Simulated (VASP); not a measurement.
# ScPt3 (Pm-3m) in VASP: a series of runs

Runs on ScPt3. Level: PBEsol. Tasks: single point.

Everything below comes from runs of VASP 6.6.1. Logs are shortened: lines on timing, memory, paths and dates and some standing lists are left out, and cuts for length are marked.

**1. The cell of the first run**

The structure is cubic, space group Pm-3m (No. 221). Conventional cell: a = 3.958 Å, b = 3.958 Å, c = 3.958 Å, α = 90.00°, β = 90.00°, γ = 90.00°. Within 3.7 Å of Sc (site symmetry m-3m) lie 12 Pt at 2.80 Å. Within 3.7 Å of Pt (site symmetry 4/mmm) lie 4 Sc at 2.80 Å and 8 Pt at 2.80 Å.

**2. Single point, PBEsol**

INCAR

```
PREC = Accurate
ENCUT = 520
EDIFF = 1E-6
ISMEAR = -1
SIGMA = 0.1
LREAL = F
LASPH = T
NELM = 100
ALGO = Normal
ISIF = 2
LWAVE = F
LCHARG = T
GGA = PS
LELF = T
LVHAR = T
NBANDS = 28
```

KPOINTS

```
Automatic mesh
0
Gamma
  2 2 2
```

POSCAR

```
ScPt3
1.0
    3.9580000000      0.0000000000      0.0000000000
    0.0000000000      3.9580000000      0.0000000000
    0.0000000000      0.0000000000      3.9580000000
Sc Pt
1 3
Direct
    0.0000000000      0.0000000000      0.0000000000
    0.0000000000      0.5000000000      0.5000000000
    0.5000000000      0.0000000000      0.5000000000
    0.5000000000      0.5000000000      0.0000000000
```

Potentials or basis: VASP PAW PBE potentials, release 64 (Sc_sv, Pt).

Run with:

```console
cat potpaw_PBE.64/Sc_sv/POTCAR potpaw_PBE.64/Pt/POTCAR > POTCAR
mpirun -np 1 vasp_std > vasp.out
```

OUTCAR:

```text
PREC = Accurate
   ENCUT = 520
   EDIFF = 1E-6
   ISMEAR = -1
   LREAL = F
   LASPH = T
   NELM = 100
   ISIF = 2
   GGA = PS

 ion  position               nearest neighbor table
   1  0.000  0.000  0.000-   2 2.80   3 2.80   4 2.80   2 2.80   3 2.80   2 2.80   4 2.80   2 2.80
                             3 2.80   4 2.80   3 2.80   4 2.80
   2  0.000  0.500  0.500-   1 2.80   3 2.80   4 2.80   1 2.80   4 2.80   1 2.80   3 2.80   1 2.80
                             3 2.80   4 2.80   4 2.80   3 2.80
   3  0.500  0.000  0.500-   1 2.80   2 2.80   4 2.80   1 2.80   4 2.80   2 2.80   4 2.80   4 2.80
                             1 2.80   2 2.80   1 2.80   2 2.80
   4  0.500  0.500  0.000-   1 2.80   2 2.80   3 2.80   2 2.80   3 2.80   1 2.80   3 2.80   3 2.80
                             1 2.80   2 2.80   2 2.80   1 2.80

  LATTYP: Found a simple cubic cell.
 ALAT       =     3.9580000000

  Lattice vectors:

 A1 = (   3.9580000000,   0.0000000000,   0.0000000000)
 A2 = (   0.0000000000,   3.9580000000,   0.0000000000)
 A3 = (   0.0000000000,   0.0000000000,   3.9580000000)

Analysis of symmetry for initial positions (statically):
=====================================================================
 Subroutine PRICEL returns:
 Original cell was already a primitive cell.

 Routine SETGRP: Setting up the symmetry group for a
 simple cubic supercell.

 Subroutine GETGRP returns: Found 48 space group operations
 (whereof 48 operations were pure point group operations)
 out of a pool of 48 trial point group operations.

The static configuration has the point symmetry O_h .

Analysis of symmetry for dynamics (positions and initial velocities):
=====================================================================
 Subroutine PRICEL returns:
 Original cell was already a primitive cell.

 Routine SETGRP: Setting up the symmetry group for a
 simple cubic supercell.

 Subroutine GETGRP returns: Found 48 space group operations
 (whereof 48 operations were pure point group operations)
 out of a pool of 48 trial point group operations.

The dynamic configuration has the point symmetry O_h .

 Subroutine INISYM returns: Found 48 space group operations
 (whereof 48 operations are pure point group operations),
 and found     1 'primitive' translations

----------------------------------------------------------------------------------------

                                     Primitive cell

  volume of cell :      62.0051

  direct lattice vectors                    reciprocal lattice vectors
     3.958000000  0.000000000  0.000000000     0.252652855  0.000000000  0.000000000
     0.000000000  3.958000000  0.000000000     0.000000000  0.252652855  0.000000000
     0.000000000  0.000000000  3.958000000     0.000000000  0.000000000  0.252652855

  length of vectors
     3.958000000  3.958000000  3.958000000     0.252652855  0.252652855  0.252652855

  position of ions in fractional coordinates (direct lattice)
     0.000000000  0.000000000  0.000000000
     0.000000000  0.500000000  0.500000000
     0.500000000  0.000000000  0.500000000
     0.500000000  0.500000000  0.000000000

  ion indices of the primitive-cell ions
   primitive index   ion index
                 1           1
                 2           2
                 3           3
                 4           4

----------------------------------------------------------------------------------------

 KPOINTS: Automatic mesh

Automatic generation of k-mesh.
 Grid dimensions read from file:
 generate k-points for:    2    2    2

 Generating k-lattice:

  Cartesian coordinates                     Fractional coordinates (reciprocal lattice)
     0.126326427  0.000000000  0.000000000     0.500000000  0.000000000  0.000000000
     0.000000000  0.126326427  0.000000000     0.000000000  0.500000000  0.000000000
     0.000000000  0.000000000  0.126326427     0.000000000  0.000000000  0.500000000

  Length of vectors
     0.126326427  0.126326427  0.126326427

  Shift w.r.t. Gamma in fractional coordinates (k-lattice)
     0.000000000  0.000000000  0.000000000

 Subroutine IBZKPT returns following result:
 ===========================================

 Found      4 irreducible k-points:

 Following reciprocal coordinates:
            Coordinates               Weight
  0.000000  0.000000  0.000000      1.000000
  0.500000  0.000000  0.000000      3.000000
  0.500000  0.500000  0.000000      3.000000
  0.500000  0.500000  0.500000      1.000000
   k-points           NKPTS =      4   k-points in BZ     NKDIM =      4   number of bands    NBANDS=     28
   number of dos      NEDOS =    301   number of ions     NIONS =      4
   total plane-waves  NPLWV =  27000
   dimension x,y,z NGX =    30 NGY =   30 NGZ =   30
   dimension x,y,z NGXF=    60 NGYF=   60 NGZF=   60
   ions per type =               1   3
   NGX,Y,Z   is equivalent  to a cutoff of  12.60, 12.60, 12.60 a.u.
   NGXF,Y,Z  is equivalent  to a cutoff of  25.20, 25.20, 25.20 a.u.
 SYSTEM =  unknown system
   PREC   = accura    normal or accurate (medium, high low for compatibility)
   ISTART =      0    job   : 0-new  1-cont  2-samecut
   ICHARG =      2    charge: 1-file 2-atom 10-const
   ISPIN  =      1    spin polarized calculation?
   LNONCOLLINEAR =      F non collinear calculations
   LSORBIT =      F    spin-orbit coupling
   LASPH  =      T    aspherical Exc in radial PAW
   ENCUT  =  520.0 eV  38.22 Ry    6.18 a.u.   7.36  7.36  7.36*2*pi/ulx,y,z
   NELM   =    100;   NELMIN=  2; NELMDL= -5     # of ELM steps
   EDIFF  = 0.1E-05   stopping-criterion for ELM
   LREAL  =      F    real-space projection
[... 7 lines left out ...]
   TEBEG  =    0.0;   TEEND  =   0.0 temperature during run
   PSTRESS=    0.0 pullay stress
   NELECT =      41.0000    total number of electrons
   NUPDOWN=      -1.0000    fix difference up-down
   EMIN   =  10.00;   EMAX   =-10.00  energy-range for DOS
   EFERMI =   0.00;   METHOD = LEGACY
   ISMEAR =    -1;   SIGMA  =   0.10  broadening in eV -4-tet -1-fermi 0-gaus
   EFERMI_NEDOS =   21; number of points for ismear=-14 and -15
   IALGO  =     38    algorithm
   IMIX   =      4    mixing-type and parameters
     AMIX     =   0.40;   BMIX     =  1.00
     AMIX_MAG =   1.60;   BMIX_MAG =  1.00
  volume/ion in A,a.u.               =      15.50       104.61
  Fermi-wavevector in a.u.,A,eV,Ry     =   1.426243  2.695209 27.676568  2.034170
  Thomas-Fermi vector in A             =   2.546541
   LORBIT       =      0    0 simple, 1 ext, 2 COOP (PROOUT), +10 PAW based schemes
   GGA     = PS    functional components
   LHFCALC =     F    Hartree Fock is set to
   AEXX    =    0.0000 exact exchange contribution
   IVDW    =     0    specifies the selected vdW correction
   LEPSILON=     F    determine dielectric tensor
   LRPA    =     F    only Hartree local field effects (RPA)
 non-spin polarized calculation
  energy-cutoff  :      520.00
  volume of cell :       62.01
 maximum number of plane-waves:      1743
 NGX is ok and might be reduce to    30
   NGX = 15   NGY = 15   NGZ = 15

 number of electron      41.0000011 magnetization

 Free energy of the ion-electron system (eV)
  ---------------------------------------------------
  ext. energy  EPLUGINS =         0.00000000
  ---------------------------------------------------
  free energy    TOTEN  =       -31.37465199 eV

  energy without entropy =      -31.21382034  energy(sigma->0) =      -31.29423617

 E-fermi :  10.0119     XC(G=0): -13.1231

 val. band max:        9.9539586269   @ k =   0.5000   0.5000   0.5000
 cond. band min:      10.0651465929   @ k =   0.0000   0.0000   0.0000
 fundamental gap:      0.1111879660
 Fermi energy:        10.0118721284

 k-point     1 :       0.0000    0.0000    0.0000
  band No.  band energies     occupation
      1     -39.3721      2.00000
      2     -18.1141      2.00000
      3     -18.1141      2.00000
      4     -18.1141      2.00000
      5       0.4085      2.00000
      6       3.2303      2.00000
[... 20 lines left out ...]
     27      13.9169      0.00000
     28      13.9169      0.00000

 k-point     2 :       0.5000    0.0000    0.0000
  band No.  band energies     occupation
      1     -39.3683      2.00000
      2     -18.1727      2.00000
      3     -18.1227      2.00000
      4     -18.1227      2.00000
      5       2.5540      2.00000
      6       3.8147      2.00000
[... 20 lines left out ...]
     27      16.4704      0.00000
     28      18.2779      0.00000

 k-point     3 :       0.5000    0.5000    0.0000
  band No.  band energies     occupation
      1     -39.3667      2.00000
      2     -18.1569      2.00000
      3     -18.1569      2.00000
      4     -18.1302      2.00000
      5       4.1339      2.00000
      6       4.1339      2.00000
[... 20 lines left out ...]
     27      14.6991      0.00000
     28      14.7326      0.00000

 k-point     4 :       0.5000    0.5000    0.5000
  band No.  band energies     occupation
      1     -39.3670      2.00000
      2     -18.1405      2.00000
      3     -18.1405      2.00000
      4     -18.1405      2.00000
      5       3.0096      2.00000
      6       3.0096      2.00000
[... 20 lines left out ...]
     27      13.4138      0.00000
     28      13.4138      0.00000

------------------------ aborting loop because EDIFF is reached ----------------------------------------

  FORCE on cell =-STRESS in cart. coord.  units (eV):
  Direction    XX          YY          ZZ          XY          YZ          ZX
  --------------------------------------------------------------------------------------
  -------------------------------------------------------------------------------------
  Total        0.2801554      0.2801554      0.2801554     -0.0000000     -0.0000000      0.0000000
  in kB        7.2390608      7.2390608      7.2390608     -0.0000000     -0.0000000      0.0000000
  external PRESSURE =       7.2390608 kB  Pullay stress =       0.0000000 kB

 VOLUME and BASIS-vectors are now :
 -----------------------------------------------------------------------------
  energy-cutoff  :      520.00
  volume of cell :       62.01
      direct lattice vectors                 reciprocal lattice vectors
     3.958000000  0.000000000  0.000000000     0.252652855  0.000000000  0.000000000
     0.000000000  3.958000000  0.000000000     0.000000000  0.252652855  0.000000000
     0.000000000  0.000000000  3.958000000     0.000000000  0.000000000  0.252652855

 POSITION                                       TOTAL-FORCE (eV/Angst)
 -----------------------------------------------------------------------------------
      0.00000      0.00000      0.00000         0.000000      0.000000      0.000000
      0.00000      1.97900      1.97900         0.000000      0.000000      0.000000
      1.97900      0.00000      1.97900         0.000000      0.000000      0.000000
      1.97900      1.97900      0.00000         0.000000      0.000000      0.000000
 -----------------------------------------------------------------------------------
    total drift:                                0.000000      0.000000     -0.000000

  FREE ENERGIE OF THE ION-ELECTRON SYSTEM (eV)
  ---------------------------------------------------
  free  energy   TOTEN  =       -31.3746519914 eV

  energy  without entropy=      -31.2138203437  energy(sigma->0) =      -31.29423617
```

Run time: 18 s. Hardware: 1 thread of AMD EPYC 7R13, shared host; peak memory 0.13 GiB.

Results:

```yaml
Free_energy: -31.3747 eV
Pressure: 0.7 GPa
Band_gap_on_the_k_mesh: zero (an odd number of electrons rules out a gap without spin polarisation)
```

Caveat: the k points lie up to 0.79 Å⁻¹ apart, too coarse for converged energies and pressures of a metal; the PAW data sets were made with another functional, which shifts forces and pressure a little; spin-orbit coupling is left out, which moves the levels of the heavy elements.

**3. Single point, PBEsol**

INCAR

```
SYSTEM = ScPt3
ALGO = Normal ; EDIFF = 1E-7
ENCUT = 520 ; GGA = PS
ISIF = 2 ; ISMEAR = -1
LASPH = .True. ; LCHARG = .True.
LELF = .True. ; LREAL = .False.
LVHAR = .True. ; LWAVE = .False.
NBANDS = 28 ; NELM = 60
PREC = Accurate ; SIGMA = 0.1
```

KPOINTS

```
k-points
0
Gamma
  3 3 3
  0 0 0
```

POSCAR is that of step 2.

Potentials or basis: VASP PAW PBE potentials, release 64 (Sc_sv, Pt).

Run with:

```console
cat potpaw_PBE.64/Sc_sv/POTCAR potpaw_PBE.64/Pt/POTCAR > POTCAR
mpirun -np 1 vasp_std > vasp.out
```

OUTCAR:

```text
SYSTEM = ScPt3
   EDIFF = 1E-7
   ENCUT = 520
   GGA = PS
   ISIF = 2
   ISMEAR = -1
   LASPH = .True.
   LREAL = .False.
   NELM = 60
   PREC = Accurate

 ion  position               nearest neighbor table
   1  0.000  0.000  0.000-   2 2.80   3 2.80   4 2.80   2 2.80   3 2.80   2 2.80   4 2.80   2 2.80
                             3 2.80   4 2.80   3 2.80   4 2.80
   2  0.000  0.500  0.500-   1 2.80   3 2.80   4 2.80   1 2.80   4 2.80   1 2.80   3 2.80   1 2.80
                             3 2.80   4 2.80   4 2.80   3 2.80
[... 305 lines left out ...]
  Direction    XX          YY          ZZ          XY          YZ          ZX
  --------------------------------------------------------------------------------------
  -------------------------------------------------------------------------------------
  Total       -0.7692104     -0.7692104     -0.7692104      0.0000000      0.0000000     -0.0000000
  in kB      -19.8759724    -19.8759724    -19.8759724      0.0000000      0.0000000     -0.0000000
  external PRESSURE =     -19.8759724 kB  Pullay stress =       0.0000000 kB

 VOLUME and BASIS-vectors are now :
 -----------------------------------------------------------------------------
  energy-cutoff  :      520.00
  volume of cell :       62.01
      direct lattice vectors                 reciprocal lattice vectors
     3.958000000  0.000000000  0.000000000     0.252652855  0.000000000  0.000000000
     0.000000000  3.958000000  0.000000000     0.000000000  0.252652855  0.000000000
     0.000000000  0.000000000  3.958000000     0.000000000  0.000000000  0.252652855

 POSITION                                       TOTAL-FORCE (eV/Angst)
 -----------------------------------------------------------------------------------
      0.00000      0.00000      0.00000         0.000000      0.000000      0.000000
      0.00000      1.97900      1.97900         0.000000      0.000000      0.000000
      1.97900      0.00000      1.97900         0.000000      0.000000      0.000000
      1.97900      1.97900      0.00000         0.000000      0.000000      0.000000
 -----------------------------------------------------------------------------------
    total drift:                                0.000000      0.000000     -0.000000

  FREE ENERGIE OF THE ION-ELECTRON SYSTEM (eV)
  ---------------------------------------------------
  free  energy   TOTEN  =       -31.9073932242 eV

  energy  without entropy=      -31.8375011605  energy(sigma->0) =      -31.87244719
```

OSZICAR:

```text
N       E                     dE             d eps       ncg     rms          rms(c)
DAV:   1     0.377734363928E+03    0.37773E+03   -0.19072E+04   224   0.153E+03
DAV:   2    -0.107297273474E+01   -0.37881E+03   -0.36819E+03   224   0.420E+02
DAV:   3    -0.327447119734E+02   -0.31672E+02   -0.29012E+02   312   0.105E+02
DAV:   4    -0.342932128837E+02   -0.15485E+01   -0.15227E+01   320   0.272E+01
DAV:   5    -0.343035628793E+02   -0.10350E-01   -0.10343E-01   276   0.199E+00    0.201E+01
DAV:   6    -0.322542733040E+02    0.20493E+01   -0.42180E+00   280   0.159E+01    0.814E+00
DAV:   7    -0.319419837334E+02    0.31229E+00   -0.91476E-01   344   0.108E+01    0.268E+00
DAV:   8    -0.319160365310E+02    0.25947E-01   -0.69191E-02   348   0.260E+00    0.167E+00
DAV:   9    -0.319089109827E+02    0.71255E-02   -0.17000E-02   300   0.929E-01    0.519E-01
DAV:  10    -0.319073873448E+02    0.15236E-02   -0.21181E-03   340   0.521E-01    0.614E-02
DAV:  11    -0.319073919426E+02   -0.45978E-05   -0.61476E-05   316   0.662E-02    0.180E-02
DAV:  12    -0.319073933129E+02   -0.13702E-05   -0.27030E-06   340   0.122E-02    0.300E-03
DAV:  13    -0.319073932242E+02    0.88645E-07   -0.15143E-07   136   0.314E-03
   1 F= -.31907393E+02 E0= -.31872447E+02  d E =-.698921E-01
```

Wall time 16 s (1 thread of AMD EPYC 7R13, shared host); peak memory 0.14 GiB.

Results:

```yaml
Free_energy: -31.9074 eV
Pressure: -2.0 GPa
Band_gap_on_the_k_mesh: zero (an odd number of electrons rules out a gap without spin polarisation)
```

Levels at points of the mesh, in eV from the Fermi level:
```tsv
k point	band 18	band 19	band 20	band 21	band 22	band 23
(0.00, 0.00, 0.00)	0.33	0.33	0.33	2.30	2.30	2.30
```

Caveat: the k points lie up to 0.53 Å⁻¹ apart, too coarse for converged energies and pressures of a metal; the PAW data sets were made with another functional, which shifts forces and pressure a little; spin-orbit coupling is left out, which moves the levels of the heavy elements.
